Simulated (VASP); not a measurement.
Input of a VASP 6.6.1 run:

The input INCAR:

```
  PREC = Accurate
  ENCUT = 520
  EDIFF = 1E-7
  ISMEAR = -1
  SIGMA = 0.05
  LREAL = F
  LASPH = T
  NELM = 150
  ALGO = Normal
  ISIF = 2
  LWAVE = F
  LCHARG = T
  ISPIN = 2
  MAGMOM = 0 1
  LORBIT = 11
  LMAXMIX = 4
  GGA = PE
  LELF = T
  LVHAR = T
  NBANDS = 22
```

The input KPOINTS:

```
Automatic mesh
0
Gamma
  9 9 9
```

POSCAR

```
GaNi
1.0
    2.8860000000      0.0000000000      0.0000000000
    0.0000000000      2.8860000000      0.0000000000
    0.0000000000      0.0000000000      2.8860000000
Ga Ni
1 1
Direct
   -0.0078210000      0.0028830000      0.0004720000
    0.5151710000      0.5022260000      0.5075050000
```

Potentials or basis: VASP PAW PBE potentials, release 64 (Ga_d, Ni).

Launch:

```sh
$ cat potpaw_PBE.64/Ga_d/POTCAR potpaw_PBE.64/Ni/POTCAR > POTCAR
$ mpirun -np 1 vasp_std > vasp.out
```

(1) Predict the largest force.

(2) Predict the pressure.

## Answers

(1) 0.382 eV/Å.

(2) 6.2 GPa.

The PBE single point behind this (2 atoms in its input) took 3.3 min (wall time) on one MPI rank of Intel Xeon Platinum 8488C (Sapphire Rapids). The host was shared, so the time is rough.
